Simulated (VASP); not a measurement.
Here is a VASP 6.6.1 calculation.

INCAR

```
ALGO     = Normal         # electronic algorithm
EDIFF    = 1E-7           # SCF threshold, eV
ENCUT    = 520            # plane-wave cutoff, eV
GGA      = PS             # functional
ISIF     = 2              # what is computed and relaxed
ISMEAR   = -1             # smearing method
LASPH    = True           # aspherical terms in the spheres
LCHARG   = False          # write CHGCAR
LREAL    = False          # projectors in reciprocal space
LWAVE    = False          # write WAVECAR
NBANDS   = 16             # bands
NELM     = 80             # most SCF steps
PREC     = Accurate       # precision mode
SIGMA    = 0.05           # smearing width, eV
```

Contents of KPOINTS:

```
k-points
0
Gamma
  11 11 8
```

Contents of POSCAR:

```
ScB2
1.0
    3.1074272137      0.0000000000      0.0000000000
   -1.5537136068      2.6911108858      0.0000000000
    0.0000000000      0.0000000000      3.4724266007
Sc B
1 2
Direct
    0.0000000000      0.0000000000      0.0000000000
    0.3333333333      0.6666666667      0.5000000000
    0.6666666667      0.3333333333      0.5000000000
```

Potentials or basis: VASP PAW PBE potentials, release 64 (Sc_sv, B).

The run is started by

```console
$ cat potpaw_PBE.64/Sc_sv/POTCAR potpaw_PBE.64/B/POTCAR > POTCAR
$ mpirun -np 1 vasp_std > vasp.out
```

Problem. Estimate the pressure.

Solution. 3.8 GPa.

Stress tensor (GPa, compression positive):
```
4.28 0.00 0.00
0.00 4.28 0.00
0.00 0.00 2.92
```

Caveat: the PAW data sets were made with another functional, which shifts forces and pressure a little.

The PBEsol single point behind this (3 atoms in its input) took 12 s of wall time on one MPI rank of Intel Xeon 6975P-C (Granite Rapids). The host was shared, so the time is rough.
